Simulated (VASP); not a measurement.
# ZnGeO3 (R3c) in VASP: further runs

ZnGeO3 is run at these levels: PBEsol; tasks: single point.

All numbers are computed with VASP 6.6.1; they aren't measurements. Logs are shortened: lines on timing, memory, paths and dates and some standing lists are left out, and cuts for length are marked.

## Step 1: The cell of the first run

The structure is trigonal, space group R3c (No. 161). Conventional cell: a = 5.029 Å, b = 5.029 Å, c = 13.090 Å, α = 90.00°, β = 90.00°, γ = 120.00°. Within 2.6 Å of Zn (site symmetry 3) lie 6 O at 1.92 to 2.58 Å. Ge (site symmetry 3) has 6 O at 1.90 to 1.92 Å within 2.5 Å. Within 2.8 Å of O (site symmetry 1) lie 2 Ge at 1.90 to 1.92 Å and 3 Zn at 1.92 to 2.80 Å and 8 O at 2.68 to 2.74 Å.

## Step 2: Single point, PBEsol (atoms moved along the polar distortion)

INCAR

```
SYSTEM = ZnGeO3
PREC     = Accurate       ! precision mode
ENCUT    = 600            ! plane-wave cutoff, eV
EDIFF    = 1E-6           ! SCF threshold, eV
ISMEAR   = 0              ! smearing method
SIGMA    = 0.01           ! smearing width, eV
LREAL    = .FALSE.        ! projectors in reciprocal space
LASPH    = .TRUE.         ! aspherical terms in the spheres
NELM     = 120            ! most SCF steps
ALGO     = Normal         ! electronic algorithm
ISIF     = 2              ! what is computed and relaxed
LWAVE    = .FALSE.        ! write WAVECAR
LCHARG   = .FALSE.        ! write CHGCAR
GGA      = PS             ! functional
NBANDS   = 55             ! bands
GGA_COMPAT= .FALSE.
```

KPOINTS

```
Automatic mesh
0
G
  9 9 9
  0 0 0
```

POSCAR

```
ZnGeO3
1.0
    2.5146295864      1.4518220702      4.3633816100
   -2.5146295864      1.4518220702      4.3633816100
    0.0000000000     -2.9036441355      4.3633816117
Zn Ge O
2 2 6
Direct
    0.7434561896      0.7434561896      0.7434561896
    0.2434561896      0.2434561896      0.2434561896
    0.5001605643      0.5001605643      0.5001605643
    1.0001605643      1.0001605643      1.0001605643
    0.8708348086      0.2563041786      0.6318432589
    0.6318432589      0.8708348086      0.2563041786
    0.2563041786      0.6318432589      0.8708348086
    0.3708348086      0.1318432589      0.7563041786
    0.7563041786      0.3708348086      0.1318432589
    0.1318432589      0.7563041786      0.3708348086
```

Potentials or basis: VASP PAW PBE potentials, release 64 (Zn, Ge_d, O).

The run is started by

```bash
$ cat potpaw_PBE.64/Zn/POTCAR potpaw_PBE.64/Ge_d/POTCAR potpaw_PBE.64/O/POTCAR > POTCAR
$ mpirun -np 1 vasp_std > vasp.out
```

OUTCAR:

```text
SYSTEM = ZnGeO3
   PREC = Accurate
   ENCUT = 600
   EDIFF = 1E-6
   ISMEAR = 0
   LREAL = .FALSE.
   LASPH = .TRUE.
   NELM = 120
   ISIF = 2
   GGA = PS

 ion  position               nearest neighbor table
   1  0.743  0.743  0.743-  10 1.92   9 1.92   8 1.92
   2  0.243  0.243  0.243-   7 1.92   5 1.92   6 1.92
   3  0.500  0.500  0.500-   8 1.90   9 1.90  10 1.90   6 1.92   7 1.92   5 1.92
   4  0.000  0.000  0.000-   6 1.90   5 1.90   7 1.90   8 1.92  10 1.92   9 1.92
   5  0.871  0.256  0.632-   4 1.90   2 1.92   3 1.92
   6  0.632  0.871  0.256-   4 1.90   2 1.92   3 1.92
   7  0.256  0.632  0.871-   4 1.90   2 1.92   3 1.92
   8  0.371  0.132  0.756-   3 1.90   1 1.92   4 1.92
   9  0.756  0.371  0.132-   3 1.90   1 1.92   4 1.92
  10  0.132  0.756  0.371-   3 1.90   1 1.92   4 1.92

  LATTYP: Found a trigonal (rhomboedric) cell.
 ALAT       =     5.2412067651
 COS(alpha) =     0.5396210566

  Lattice vectors:

 A1 = (   2.5146295864,   1.4518220702,   4.3633816100)
 A2 = (  -2.5146295864,   1.4518220702,   4.3633816100)
 A3 = (   0.0000000000,  -2.9036441355,   4.3633816117)

Analysis of symmetry for initial positions (statically):
=====================================================================
 Subroutine PRICEL returns:
 Original cell was already a primitive cell.

 Routine SETGRP: Setting up the symmetry group for a
 trigonal (rhombohedral) supercell.

 Subroutine GETGRP returns: Found  6 space group operations
 (whereof  3 operations were pure point group operations)
 out of a pool of 12 trial point group operations.

The static configuration has the point symmetry C_3 .
 The point group associated with its full space group is C_3v.

Analysis of symmetry for dynamics (positions and initial velocities):
=====================================================================
 Subroutine PRICEL returns:
 Original cell was already a primitive cell.

 Routine SETGRP: Setting up the symmetry group for a
 trigonal (rhombohedral) supercell.

 Subroutine GETGRP returns: Found  6 space group operations
 (whereof  3 operations were pure point group operations)
 out of a pool of 12 trial point group operations.

The dynamic configuration has the point symmetry C_3 .
 The point group associated with its full space group is C_3v.

 Subroutine INISYM returns: Found  6 space group operations
 (whereof  3 operations are pure point group operations),
 and found     1 'primitive' translations

----------------------------------------------------------------------------------------

                                     Primitive cell

  volume of cell :      95.5789

  direct lattice vectors                    reciprocal lattice vectors
     2.514629586  1.451822070  4.363381610     0.198836442  0.114798273  0.076393349
    -2.514629586  1.451822070  4.363381610    -0.198836442  0.114798273  0.076393349
     0.000000000 -2.903644136  4.363381612     0.000000000 -0.229596547  0.076393349

  length of vectors
     5.241206765  5.241206765  5.241206765     0.241972143  0.241972143  0.241972143

  position of ions in fractional coordinates (direct lattice)
     0.743456190  0.743456190  0.743456190
     0.243456190  0.243456190  0.243456190
     0.500160564  0.500160564  0.500160564
     0.000160564  0.000160564  0.000160564
     0.870834809  0.256304179  0.631843259
     0.631843259  0.870834809  0.256304179
     0.256304179  0.631843259  0.870834809
     0.370834809  0.131843259  0.756304179
     0.756304179  0.370834809  0.131843259
     0.131843259  0.756304179  0.370834809

  ion indices of the primitive-cell ions
   primitive index   ion index
                 1           1
                 2           2
                 3           3
                 4           4
                 5           5
                 6           6
                 7           7
                 8           8
                 9           9
                10          10

----------------------------------------------------------------------------------------

 KPOINTS: Automatic mesh

Automatic generation of k-mesh.
 Grid dimensions read from file:
 generate k-points for:    9    9    9

 Generating k-lattice:

  Cartesian coordinates                     Fractional coordinates (reciprocal lattice)
     0.022092938  0.012755364  0.008488150     0.111111111  0.000000000  0.000000000
    -0.022092938  0.012755364  0.008488150     0.000000000  0.111111111  0.000000000
     0.000000000 -0.025510727  0.008488150     0.000000000  0.000000000  0.111111111

  Length of vectors
     0.026885794  0.026885794  0.026885794

  Shift w.r.t. Gamma in fractional coordinates (k-lattice)
     0.000000000  0.000000000  0.000000000

 Subroutine IBZKPT returns following result:
 ===========================================

 Found     85 irreducible k-points:

 Following reciprocal coordinates:
            Coordinates               Weight
  0.000000  0.000000  0.000000      1.000000
  0.111111  0.000000  0.000000      6.000000
  0.222222  0.000000  0.000000      6.000000
  0.333333  0.000000  0.000000      6.000000
  0.444444  0.000000  0.000000      6.000000
  0.111111  0.111111  0.000000      6.000000
[... 16 lines left out ...]
 -0.333333  0.333333  0.000000      6.000000
  0.444444  0.444444  0.000000      6.000000
 [... further k-points ...]
   k-points           NKPTS =     85   k-points in BZ     NKDIM =     85   number of bands    NBANDS=     55
   number of dos      NEDOS =    301   number of ions     NIONS =     10
   total plane-waves  NPLWV =  74088
   dimension x,y,z NGX =    42 NGY =   42 NGZ =   42
   dimension x,y,z NGXF=    84 NGYF=   84 NGZF=   84
   ions per type =               2   2   6
   NGX,Y,Z   is equivalent  to a cutoff of  13.32, 13.32, 13.32 a.u.
   NGXF,Y,Z  is equivalent  to a cutoff of  26.64, 26.64, 26.64 a.u.
 SYSTEM =  ZnGeO3
   PREC   = accura    normal or accurate (medium, high low for compatibility)
   ISTART =      0    job   : 0-new  1-cont  2-samecut
   ICHARG =      2    charge: 1-file 2-atom 10-const
   ISPIN  =      1    spin polarized calculation?
   LNONCOLLINEAR =      F non collinear calculations
   LSORBIT =      F    spin-orbit coupling
   LASPH  =      T    aspherical Exc in radial PAW
   ENCUT  =  600.0 eV  44.10 Ry    6.64 a.u.  10.47 10.47 10.47*2*pi/ulx,y,z
   NELM   =    120;   NELMIN=  2; NELMDL= -5     # of ELM steps
   EDIFF  = 0.1E-05   stopping-criterion for ELM
   LREAL  =      F    real-space projection
   EDIFFG = 0.1E-04   stopping-criterion for IOM
   NSW    =      0    number of steps for IOM
   IBRION =     -1    ionic relax: 0-MD 1-quasi-New 2-CG
   NFREE  =      0    steps in history (QN), initial steepest desc. (CG)
   ISIF   =      2    stress and relaxation
   ISYM   =      2    0-nonsym 1-usesym 2-fastsym
   POTIM  = 0.5000    time-step for ionic-motion
   TEBEG  =    0.0;   TEEND  =   0.0 temperature during run
   PSTRESS=    0.0 pullay stress
   NELECT =      88.0000    total number of electrons
   NUPDOWN=      -1.0000    fix difference up-down
   EMIN   =  10.00;   EMAX   =-10.00  energy-range for DOS
   EFERMI =   0.00;   METHOD = LEGACY
   ISMEAR =     0;   SIGMA  =   0.01  broadening in eV -4-tet -1-fermi 0-gaus
   EFERMI_NEDOS =   21; number of points for ismear=-14 and -15
   IALGO  =     38    algorithm
   IMIX   =      4    mixing-type and parameters
     AMIX     =   0.40;   BMIX     =  1.00
     AMIX_MAG =   1.60;   BMIX_MAG =  1.00
  volume/ion in A,a.u.               =       9.56        64.50
  Fermi-wavevector in a.u.,A,eV,Ry     =   1.592631  3.009636 34.510807  2.536473
  Thomas-Fermi vector in A             =   2.690986
   LORBIT       =      0    0 simple, 1 ext, 2 COOP (PROOUT), +10 PAW based schemes
   GGA     = PS    functional components
   LHFCALC =     F    Hartree Fock is set to
   AEXX    =    0.0000 exact exchange contribution
   IVDW    =     0    specifies the selected vdW correction
   LEPSILON=     F    determine dielectric tensor
   LRPA    =     F    only Hartree local field effects (RPA)
 non-spin polarized calculation
 Gauss-broadening in eV      SIGMA  =   0.01
  energy-cutoff  :      600.00
  volume of cell :       95.58
 maximum number of plane-waves:      3205
 NGX is ok and might be reduce to    42
   NGX = 21   NGY = 21   NGZ = 21

 number of electron      88.0000002 magnetization

 Free energy of the ion-electron system (eV)
  ---------------------------------------------------
  ext. energy  EPLUGINS =         0.00000000
  ---------------------------------------------------
  free energy    TOTEN  =       -59.93746631 eV

  energy without entropy =      -59.93746631  energy(sigma->0) =      -59.93746631

 E-fermi :   4.1202     XC(G=0): -12.4978

 val. band max:        4.0514458194   @ k =   0.0000   0.0000   0.0000
 cond. band min:       5.7486720129   @ k =   0.0000   0.0000   0.0000
 fundamental gap:      1.6972261935
 Fermi energy:         4.1202021009

 k-point     1 :       0.0000    0.0000    0.0000
  band No.  band energies     occupation
      1     -19.9304      2.00000
      2     -19.9304      2.00000
      3     -19.7428      2.00000
      4     -19.7428      2.00000
      5     -19.6392      2.00000
      6     -19.6392      2.00000
[... 47 lines left out ...]
     54      16.0947      0.00000
     55      16.0947      0.00000

 k-point     2 :       0.1111    0.0000    0.0000
  band No.  band energies     occupation
      1     -19.9252      2.00000
      2     -19.9251      2.00000
      3     -19.7487      2.00000
      4     -19.7487      2.00000
      5     -19.6386      2.00000
      6     -19.6385      2.00000
[... 47 lines left out ...]
     54      15.8848      0.00000
     55      16.1107      0.00000
[... 1216 lines left out ...]
     54      15.5083      0.00000
     55      15.5903      0.00000

 k-point    24 :       0.4444    0.4444    0.0000
  band No.  band energies     occupation
      1     -19.9275      2.00000
      2     -19.8690      2.00000
      3     -19.8202      2.00000
      4     -19.7435      2.00000
      5     -19.6379      2.00000
      6     -19.6284      2.00000
[... 47 lines left out ...]
     54      14.9443      0.00000
     55      15.5768      0.00000

 [... further k-points ...]
[... 5 lines left out ...]
  --------------------------------------------------------------------------------------
  -------------------------------------------------------------------------------------
  Total        0.7405706      0.7405706     -1.8837228      0.0000000     -0.0000000      0.0000000
  in kB       12.4140991     12.4140991    -31.5766251      0.0000000     -0.0000000      0.0000000
  external PRESSURE =      -2.2494756 kB  Pullay stress =       0.0000000 kB

 VOLUME and BASIS-vectors are now :
 -----------------------------------------------------------------------------
  energy-cutoff  :      600.00
  volume of cell :       95.58
      direct lattice vectors                 reciprocal lattice vectors
     2.514629586  1.451822070  4.363381610     0.198836442  0.114798273  0.076393349
    -2.514629586  1.451822070  4.363381610    -0.198836442  0.114798273  0.076393349
     0.000000000 -2.903644136  4.363381612     0.000000000 -0.229596547  0.076393349

 POSITION                                       TOTAL-FORCE (eV/Angst)
 -----------------------------------------------------------------------------------
      0.00000      0.00000      9.73195         0.000000     -0.000000     -0.152046
      0.00000      0.00000      3.18688         0.000000     -0.000000     -0.152046
      0.00000      0.00000      6.54717         0.000000      0.000000      0.019180
      0.00000      0.00000      0.00210         0.000000      0.000000      0.019180
      1.54532     -0.19824      7.67511        -0.109748     -0.110427      0.044289
     -0.60098      1.43741      7.67511         0.150507     -0.039831      0.044289
     -0.94434     -1.23916      7.67511        -0.040759      0.150258      0.044289
      0.60098     -1.46624      5.49342        -0.150507     -0.039831      0.044289
      0.96931      1.25358      5.49342         0.109748     -0.110427      0.044289
     -1.57029      0.21266      5.49342         0.040759      0.150258      0.044289
 -----------------------------------------------------------------------------------
    total drift:                                0.000000      0.000000     -0.001216

  FREE ENERGIE OF THE ION-ELECTRON SYSTEM (eV)
  ---------------------------------------------------
  free  energy   TOTEN  =       -59.9374663106 eV

  energy  without entropy=      -59.9374663106  energy(sigma->0) =      -59.93746631
```

Run time: 20 min. Hardware: 1 thread of Intel Xeon 8259CL, shared host; peak memory 0.57 GiB.

What came out:

- Free energy: -59.9375 eV
- Pressure: -0.2 GPa
- Largest force: 0.162 eV/Å
- Band gap on the k mesh: 1.70 eV

Forces in eV/Å, atoms in the order of the input:
```
Zn   0.000  0.000 -0.152
Zn   0.000  0.000 -0.152
Ge   0.000  0.000  0.019
Ge   0.000  0.000  0.019
O   -0.110 -0.110  0.044
O    0.151 -0.040  0.044
O   -0.041  0.150  0.044
O   -0.151 -0.040  0.044
O    0.110 -0.110  0.044
O    0.041  0.150  0.044
```

Stress tensor (GPa, compression positive):
```
 1.24  0.00  0.00
 0.00  1.24  0.00
 0.00  0.00 -3.16
```

Levels at points of the mesh, in eV from the valence-band top:
| k point | band 42 | band 43 | band 44 | band 45 | band 46 | band 47 |
| --- | --- | --- | --- | --- | --- | --- |
| (0.00, 0.00, 0.00) | -0.52 | 0.00 | 0.00 | 1.70 | 5.51 | 5.72 |

Caveat: the cell differs from its parent crystal (atoms moved along the polar distortion); the PAW data sets were made with another functional, which shifts forces and pressure a little.

## Step 3: Single point, PBEsol (atoms moved along the polar distortion)

INCAR

```
PREC = Accurate
ENCUT = 600
EDIFF = 1E-6
ISMEAR = 0
SIGMA = 0.01
LREAL = F
LASPH = T
NELM = 120
ALGO = Normal
ISIF = 2
LWAVE = F
LCHARG = F
GGA = PS
NBANDS = 55
GGA_COMPAT = F
```

KPOINTS

```
Automatic mesh
0
Gamma
  9 9 9
```

POSCAR

```
ZnGeO3
1.0
    2.5146295864      1.4518220702      4.3633816100
   -2.5146295864      1.4518220702      4.3633816100
    0.0000000000     -2.9036441355      4.3633816117
Zn Ge O
2 2 6
Direct
    0.7349798571      0.7349798571      0.7349798571
    0.2349798571      0.2349798571      0.2349798571
    0.4997294815      0.4997294815      0.4997294815
    0.9997294815      0.9997294815      0.9997294815
    0.8722226190      0.2632454329      0.6324216096
    0.6324216096      0.8722226190      0.2632454329
    0.2632454329      0.6324216096      0.8722226190
    0.3722226190      0.1324216096      0.7632454329
    0.7632454329      0.3722226190      0.1324216096
    0.1324216096      0.7632454329      0.3722226190
```

Potentials or basis: VASP PAW PBE potentials, release 64 (Zn, Ge_d, O).

The run is started by

```bash
$ cat potpaw_PBE.64/Zn/POTCAR potpaw_PBE.64/Ge_d/POTCAR potpaw_PBE.64/O/POTCAR > POTCAR
$ mpirun -np 1 vasp_std > vasp.out
```

Run time: 12 min. Hardware: 1 thread of Intel Xeon 8259CL, shared host; peak memory 0.56 GiB.

The run converged. Its results:

```
Free energy            : -60.0035 eV
Pressure               : -0.3 GPa
Largest force          : 0.255 eV/Å
Band gap on the k mesh : 1.69 eV
```

Forces in eV/Å, atoms in the order of the input:
```
Zn   0.000  0.000 -0.255
Zn   0.000  0.000 -0.255
Ge   0.000  0.000  0.030
Ge   0.000  0.000  0.030
O   -0.124 -0.082  0.075
O    0.133 -0.066  0.075
O   -0.009  0.149  0.075
O   -0.133 -0.066  0.075
O    0.124 -0.082  0.075
O    0.009  0.149  0.075
```

Stress tensor (GPa, compression positive):
```
 0.85  0.00  0.00
 0.00  0.85  0.00
 0.00  0.00 -2.62
```

Levels at points of the mesh, in eV from the valence-band top:
```tsv
k point	band 40	band 41	band 42	band 43	band 44	band 45	band 46	band 47	band 48	band 49
(0.00, 0.00, 0.00)	-0.60	-0.60	-0.51	0.00	0.00	1.69	5.49	5.78	8.33	8.33
```

Caveat: the cell differs from its parent crystal (atoms moved along the polar distortion); the PAW data sets were made with another functional, which shifts forces and pressure a little. A k mesh can miss the band edges.
